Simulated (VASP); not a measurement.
Write the native input for VASP 6.6.1 that does the following.

```yaml
Task: relaxation of the atoms
Functional: PBE
Dispersion: D4
Potentials_or_basis: VASP PAW PBE potentials, release 64 (Ta_pv, Au)
Cutoff: 520 eV
k_mesh: 9 × 9 × 1
Occupations: gaussian, width 0.05 eV
Spin: no spin polarisation
Dipole_correction: yes
Atoms_held_fixed_from_0: "[0, 3, 1]"
Further_INCAR_settings: ALGO = Normal; EDIFF = 1e-07; IBRION = 2; EDIFFG = -0.02; NSW = 60
```

The structure of TaAu lies in POSCAR:

```
TaAu
1.0
    2.9136429400      0.0000000000      0.0000000000
    0.0000000000      2.9136429400      0.0000000000
    0.0000000000      0.0000000000     25.2466412000
Ta Au
3 3
Selective dynamics
Direct
    0.5000000000      0.5000000000      0.2970692196  F F F
    0.5000000000      0.5000000000      0.4594138439  F F F
    0.5000000000      0.5000000000      0.6217584682  T T T
    0.0000000000      0.0000000000      0.3782415318  F F F
    0.0000000000      0.0000000000      0.5405861561  T T T
    0.0000000000      0.0000000000      0.7029307804  T T T
```

The cell isn't the ideal one: the (0 0 1) slab of TaAu, cut from the database cell, not relaxed.

The input as run:

INCAR

```
SYSTEM = TaAu
  ALGO = Normal
  DIPOL = 0.5 0.5 0.500
  EDIFF = 1E-7
  EDIFFG = -0.02
  ENCUT = 520
  GGA = PE
  IBRION = 2
  IDIPOL = 3
  ISIF = 2
  ISMEAR = 0
  IVDW = 13
  LASPH = .TRUE.
  LCHARG = .FALSE.
  LDIPOL = .TRUE.
  LREAL = .FALSE.
  LWAVE = .FALSE.
  NELM = 60
  NSW = 60
  PREC = Accurate
  SIGMA = 0.05
```

KPOINTS

```
k-points
0
G
  9 9 1
  0 0 0
```

Potentials or basis: VASP PAW PBE potentials, release 64 (Ta_pv, Au).

Launch:

```console
$ cat potpaw_PBE.64/Ta_pv/POTCAR potpaw_PBE.64/Au/POTCAR > POTCAR
$ mpirun -np 1 vasp_std > vasp.out
```

It gave:

| Item | Value |
| --- | --- |
| Energy gained by relaxing | 6.8 meV/atom |
| Ionic steps | 13 |
| Band gap on the k mesh | none (metal or under the smearing width) |
| Dispersion energy per atom | -0.401 eV |

It took 17 min on 1 thread of AMD EPYC 9R45 96-Core Processor (Zen 5), with other jobs on the host, peak memory 0.37 GiB.
